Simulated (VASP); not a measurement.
# RbLuO2 (R-3m) in VASP: a series of runs

The runs below take RbLuO2 through single point, with PBEsol.

Everything below comes from runs of VASP 6.6.1. Logs are shortened: lines on timing, memory, paths and dates and some standing lists are left out, and cuts for length are marked.

## (1) The cell of the first run

The structure is trigonal, space group R-3m (No. 166). Conventional cell: a = 3.411 Å, b = 3.411 Å, c = 19.214 Å, α = 90.00°, β = 90.00°, γ = 120.00°. Within 3.8 Å of Rb (site symmetry -3m) lie 6 O at 2.89 Å and 6 Rb at 3.41 Å and 6 Lu at 3.76 Å. Within 3.0 Å of Lu (site symmetry -3m) lie 6 O at 2.25 Å. Within 3.0 Å of O (site symmetry 3m) lie 3 Lu at 2.25 Å and 3 Rb at 2.89 Å and 3 O at 2.93 Å.

## (2) Single point, PBEsol (16.14 Å³/atom)

The input, INCAR:

```
SYSTEM = RbLuO2
PREC = Accurate
ENCUT = 520
EDIFF = 1E-6
ISMEAR = -1
SIGMA = 0.03
LREAL = .FALSE.
LASPH = .TRUE.
NELM = 60
ALGO = Normal
ISIF = 2
LWAVE = .FALSE.
LCHARG = .TRUE.
GGA = PS
LELF = .TRUE.
LVHAR = .TRUE.
NBANDS = 31
```

The input, KPOINTS:

```
regular mesh
0
G
  10 10 10
  0 0 0
```

The input, POSCAR:

```
RbLuO2
1.0
    1.7056486699      0.9847567187      6.4045372322
   -1.7056486699      0.9847567187      6.4045372322
    0.0000000000     -1.9695134374      6.4045372322
Rb Lu O
1 1 2
Direct
    0.0000000000      0.0000000000      0.0000000000
    0.5000000000      0.5000000000      0.5000000000
    0.2230000000      0.2230000000      0.2230000000
    0.7770000000      0.7770000000      0.7770000000
```

Potentials or basis: VASP PAW PBE potentials, release 64 (Rb_sv, Lu, O).

The run is started by

```sh
> cat potpaw_PBE.64/Rb_sv/POTCAR potpaw_PBE.64/Lu/POTCAR potpaw_PBE.64/O/POTCAR > POTCAR
> mpirun -np 1 vasp_std > vasp.out
```

OUTCAR:

```text
SYSTEM = RbLuO2
   PREC = Accurate
   ENCUT = 520
   EDIFF = 1E-6
   ISMEAR = -1
   LREAL = .FALSE.
   LASPH = .TRUE.
   NELM = 60
   ISIF = 2
   GGA = PS

 ion  position               nearest neighbor table
   1  0.000  0.000  0.000-   4 2.89   3 2.89   4 2.89   4 2.89   3 2.89   3 2.89   2 3.76   2 3.76
                             2 3.76   2 3.76   2 3.76   2 3.76
   2  0.500  0.500  0.500-   3 2.25   4 2.25   3 2.25   3 2.25   4 2.25   4 2.25   1 3.76   1 3.76
                             1 3.76   1 3.76   1 3.76   1 3.76
   3  0.223  0.223  0.223-   2 2.25   2 2.25   2 2.25   1 2.89   1 2.89   1 2.89
   4  0.777  0.777  0.777-   2 2.25   2 2.25   2 2.25   1 2.89   1 2.89   1 2.89

  LATTYP: Found a trigonal (rhomboedric) cell.
 ALAT       =     6.7005283627
 COS(alpha) =     0.8704041616

  Lattice vectors:

 A1 = (   1.7056486699,   0.9847567187,   6.4045372322)
 A2 = (  -1.7056486699,   0.9847567187,   6.4045372322)
 A3 = (   0.0000000000,  -1.9695134374,   6.4045372322)

Analysis of symmetry for initial positions (statically):
=====================================================================
 Subroutine PRICEL returns:
 Original cell was already a primitive cell.

 Routine SETGRP: Setting up the symmetry group for a
 trigonal (rhombohedral) supercell.

 Subroutine GETGRP returns: Found 12 space group operations
 (whereof 12 operations were pure point group operations)
 out of a pool of 12 trial point group operations.

The static configuration has the point symmetry D_3d.

Analysis of symmetry for dynamics (positions and initial velocities):
=====================================================================
 Subroutine PRICEL returns:
 Original cell was already a primitive cell.

 Routine SETGRP: Setting up the symmetry group for a
 trigonal (rhombohedral) supercell.

 Subroutine GETGRP returns: Found 12 space group operations
 (whereof 12 operations were pure point group operations)
 out of a pool of 12 trial point group operations.

The dynamic configuration has the point symmetry D_3d.

 Subroutine INISYM returns: Found 12 space group operations
 (whereof 12 operations are pure point group operations),
 and found     1 'primitive' translations

----------------------------------------------------------------------------------------

                                     Primitive cell

  volume of cell :      64.5442

  direct lattice vectors                    reciprocal lattice vectors
     1.705648670  0.984756719  6.404537232     0.293143605  0.169246539  0.052046435
    -1.705648670  0.984756719  6.404537232    -0.293143605  0.169246539  0.052046435
     0.000000000 -1.969513437  6.404537232     0.000000000 -0.338493079  0.052046435

  length of vectors
     6.700528363  6.700528363  6.700528363     0.342471014  0.342471014  0.342471014

  position of ions in fractional coordinates (direct lattice)
     0.000000000  0.000000000  0.000000000
     0.500000000  0.500000000  0.500000000
     0.223000000  0.223000000  0.223000000
     0.777000000  0.777000000  0.777000000

  ion indices of the primitive-cell ions
   primitive index   ion index
                 1           1
                 2           2
                 3           3
                 4           4

----------------------------------------------------------------------------------------

 KPOINTS: regular mesh

Automatic generation of k-mesh.
 Grid dimensions read from file:
 generate k-points for:   10   10   10

 Generating k-lattice:

  Cartesian coordinates                     Fractional coordinates (reciprocal lattice)
     0.029314361  0.016924654  0.005204644     0.100000000  0.000000000  0.000000000
    -0.029314361  0.016924654  0.005204644     0.000000000  0.100000000  0.000000000
     0.000000000 -0.033849308  0.005204644     0.000000000  0.000000000  0.100000000

  Length of vectors
     0.034247101  0.034247101  0.034247101

  Shift w.r.t. Gamma in fractional coordinates (k-lattice)
     0.000000000  0.000000000  0.000000000

 Subroutine IBZKPT returns following result:
 ===========================================

 Found    116 irreducible k-points:

 Following reciprocal coordinates:
            Coordinates               Weight
  0.000000  0.000000  0.000000      1.000000
  0.100000  0.000000  0.000000      6.000000
  0.200000  0.000000  0.000000      6.000000
  0.300000  0.000000 -0.000000      6.000000
  0.400000 -0.000000 -0.000000      6.000000
  0.500000  0.000000 -0.000000      3.000000
[... 16 lines left out ...]
  0.300000  0.300000 -0.000000      6.000000
  0.400000  0.300000  0.000000     12.000000
 [... further k-points ...]
   k-points           NKPTS =    116   k-points in BZ     NKDIM =    116   number of bands    NBANDS=     31
   number of dos      NEDOS =    301   number of ions     NIONS =      4
   total plane-waves  NPLWV = 125000
   dimension x,y,z NGX =    50 NGY =   50 NGZ =   50
   dimension x,y,z NGXF=   100 NGYF=  100 NGZF=  100
   ions per type =               1   1   2
   NGX,Y,Z   is equivalent  to a cutoff of  12.41, 12.41, 12.41 a.u.
   NGXF,Y,Z  is equivalent  to a cutoff of  24.81, 24.81, 24.81 a.u.
 SYSTEM =  RbLuO2
   PREC   = accura    normal or accurate (medium, high low for compatibility)
   ISTART =      0    job   : 0-new  1-cont  2-samecut
   ICHARG =      2    charge: 1-file 2-atom 10-const
   ISPIN  =      1    spin polarized calculation?
   LNONCOLLINEAR =      F non collinear calculations
   LSORBIT =      F    spin-orbit coupling
   LASPH  =      T    aspherical Exc in radial PAW
   ENCUT  =  520.0 eV  38.22 Ry    6.18 a.u.  12.46 12.46 12.46*2*pi/ulx,y,z
   NELM   =     60;   NELMIN=  2; NELMDL= -5     # of ELM steps
   EDIFF  = 0.1E-05   stopping-criterion for ELM
   LREAL  =      F    real-space projection
   EDIFFG = 0.1E-04   stopping-criterion for IOM
   NSW    =      0    number of steps for IOM
   IBRION =     -1    ionic relax: 0-MD 1-quasi-New 2-CG
   NFREE  =      0    steps in history (QN), initial steepest desc. (CG)
   ISIF   =      2    stress and relaxation
   ISYM   =      2    0-nonsym 1-usesym 2-fastsym
   POTIM  = 0.5000    time-step for ionic-motion
   TEBEG  =    0.0;   TEEND  =   0.0 temperature during run
   PSTRESS=    0.0 pullay stress
   NELECT =      46.0000    total number of electrons
   NUPDOWN=      -1.0000    fix difference up-down
   EMIN   =  10.00;   EMAX   =-10.00  energy-range for DOS
   EFERMI =   0.00;   METHOD = LEGACY
   ISMEAR =    -1;   SIGMA  =   0.03  broadening in eV -4-tet -1-fermi 0-gaus
   EFERMI_NEDOS =   21; number of points for ismear=-14 and -15
   IALGO  =     38    algorithm
   IMIX   =      4    mixing-type and parameters
     AMIX     =   0.40;   BMIX     =  1.00
     AMIX_MAG =   1.60;   BMIX_MAG =  1.00
  volume/ion in A,a.u.               =      16.14       108.89
  Fermi-wavevector in a.u.,A,eV,Ry     =   1.462317  2.763379 29.094313  2.138372
  Thomas-Fermi vector in A             =   2.578545
   LORBIT       =      0    0 simple, 1 ext, 2 COOP (PROOUT), +10 PAW based schemes
   GGA     = PS    functional components
   LHFCALC =     F    Hartree Fock is set to
   AEXX    =    0.0000 exact exchange contribution
   IVDW    =     0    specifies the selected vdW correction
   LEPSILON=     F    determine dielectric tensor
   LRPA    =     F    only Hartree local field effects (RPA)
 non-spin polarized calculation
  energy-cutoff  :      520.00
  volume of cell :       64.54
 maximum number of plane-waves:      1758
 NGX is ok and might be reduce to    50
   NGX = 25   NGY = 25   NGZ = 25

 number of electron      46.0000011 magnetization

 Free energy of the ion-electron system (eV)
  ---------------------------------------------------
  ext. energy  EPLUGINS =         0.00000000
  ---------------------------------------------------
  free energy    TOTEN  =       -27.32897346 eV

  energy without entropy =      -27.32897346  energy(sigma->0) =      -27.32897346

 E-fermi :   2.0271     XC(G=0): -10.7957

 val. band max:        1.4261519718   @ k =   0.0000   0.0000   0.0000
 cond. band min:       4.5654423395   @ k =   0.5000   0.5000  -0.0000
 fundamental gap:      3.1392903678
 Fermi energy:         2.0271218037

 k-point     1 :       0.0000    0.0000    0.0000
  band No.  band energies     occupation
      1     -51.7586      2.00000
      2     -24.7552      2.00000
      3     -22.8775      2.00000
      4     -22.2744      2.00000
      5     -22.2744      2.00000
      6     -14.9054      2.00000
[... 23 lines left out ...]
     30       9.6282      0.00000
     31       9.6827      0.00000

 k-point     2 :       0.1000    0.0000    0.0000
  band No.  band energies     occupation
      1     -51.7558      2.00000
      2     -24.7265      2.00000
      3     -22.8575      2.00000
      4     -22.3572      2.00000
      5     -22.2874      2.00000
      6     -14.7935      2.00000
[... 23 lines left out ...]
     30       9.9156      0.00000
     31      10.2908      0.00000

 k-point     3 :       0.2000    0.0000    0.0000
  band No.  band energies     occupation
      1     -51.7486      2.00000
      2     -24.6499      2.00000
      3     -22.8065      2.00000
      4     -22.5611      2.00000
      5     -22.3212      2.00000
      6     -14.5253      2.00000
[... 23 lines left out ...]
     30      10.0183      0.00000
     31      10.7701      0.00000

 k-point     4 :       0.3000    0.0000   -0.0000
  band No.  band energies     occupation
      1     -51.7396      2.00000
      2     -24.5524      2.00000
      3     -22.8221      2.00000
      4     -22.7148      2.00000
      5     -22.3626      2.00000
      6     -14.3848      2.00000
[... 635 lines left out ...]
     30       9.6758      0.00000
     31      12.1472      0.00000

 k-point    23 :       0.3000    0.3000   -0.0000
  band No.  band energies     occupation
      1     -51.7396      2.00000
      2     -24.5523      2.00000
      3     -22.8207      2.00000
      4     -22.7167      2.00000
      5     -22.3626      2.00000
      6     -14.4062      2.00000
[... 23 lines left out ...]
     30      10.0947      0.00000
     31      11.6183      0.00000

 k-point    24 :       0.4000    0.3000    0.0000
  band No.  band energies     occupation
      1     -51.7346      2.00000
      2     -24.4957      2.00000
      3     -22.9020      2.00000
      4     -22.6923      2.00000
      5     -22.4222      2.00000
      6     -14.3563      2.00000
[... 23 lines left out ...]
     30      10.3089      0.00000
     31      11.7727      0.00000

 [... further k-points ...]
[... 5 lines left out ...]
  --------------------------------------------------------------------------------------
  -------------------------------------------------------------------------------------
  Total       -0.0126798     -0.0126798      0.6670729     -0.0000000      0.0000000      0.0000000
  in kB       -0.3147505     -0.3147505     16.5587050     -0.0000000      0.0000000      0.0000000
  external PRESSURE =       5.3097347 kB  Pullay stress =       0.0000000 kB

 VOLUME and BASIS-vectors are now :
 -----------------------------------------------------------------------------
  energy-cutoff  :      520.00
  volume of cell :       64.54
      direct lattice vectors                 reciprocal lattice vectors
     1.705648670  0.984756719  6.404537232     0.293143605  0.169246539  0.052046435
    -1.705648670  0.984756719  6.404537232    -0.293143605  0.169246539  0.052046435
     0.000000000 -1.969513437  6.404537232     0.000000000 -0.338493079  0.052046435

 POSITION                                       TOTAL-FORCE (eV/Angst)
 -----------------------------------------------------------------------------------
      0.00000      0.00000      0.00000         0.000000      0.000000      0.000000
      0.00000      0.00000      9.60681         0.000000      0.000000      0.000000
      0.00000      0.00000      4.28464         0.000000     -0.000000      0.511540
      0.00000      0.00000     14.92898         0.000000      0.000000     -0.511540
 -----------------------------------------------------------------------------------
    total drift:                                0.000000      0.000000      0.000000

  FREE ENERGIE OF THE ION-ELECTRON SYSTEM (eV)
  ---------------------------------------------------
  free  energy   TOTEN  =       -27.3289734589 eV

  energy  without entropy=      -27.3289734588  energy(sigma->0) =      -27.32897346
```

Wall time 8.7 min (1 thread of AMD EPYC 9R45 (Zen 5), shared host); peak memory 0.5 GiB.

What came out:

| Property | Result |
| --- | --- |
| Free energy | -27.3290 eV |
| Pressure | 0.5 GPa |
| Largest force | 0.512 eV/Å |
| Band gap on the k mesh | 3.14 eV (least direct gap 3.22 eV) |

Forces in eV/Å, atoms in the order of the input:
```
Rb   0.000  0.000  0.000
Lu   0.000  0.000  0.000
O    0.000  0.000  0.512
O    0.000  0.000 -0.512
```

Levels at points of the mesh, in eV from the valence-band top:
```csv
k point,band 20,band 21,band 22,band 23,band 24,band 25,band 26,band 27
"(0.00, 0.00, 0.00)",-1.61,-0.10,0.00,0.00,3.22,4.90,6.17,6.17
"(0.50, 0.00, 0.00)",-1.57,-1.30,-0.68,-0.62,4.15,4.83,6.93,6.95
"(0.50, 0.50, 0.00)",-1.69,-1.34,-0.51,-0.29,3.14,6.03,6.51,8.24
"(0.50, 0.50, 0.50)",-1.61,-0.66,-0.06,-0.06,3.97,5.15,6.43,6.43
```

Caveat: the PAW data sets were made with another functional, which shifts forces and pressure a little; spin-orbit coupling is left out, which moves the levels of the heavy elements. A k mesh can miss the band edges.

(Part 1 of 2 ends here.)
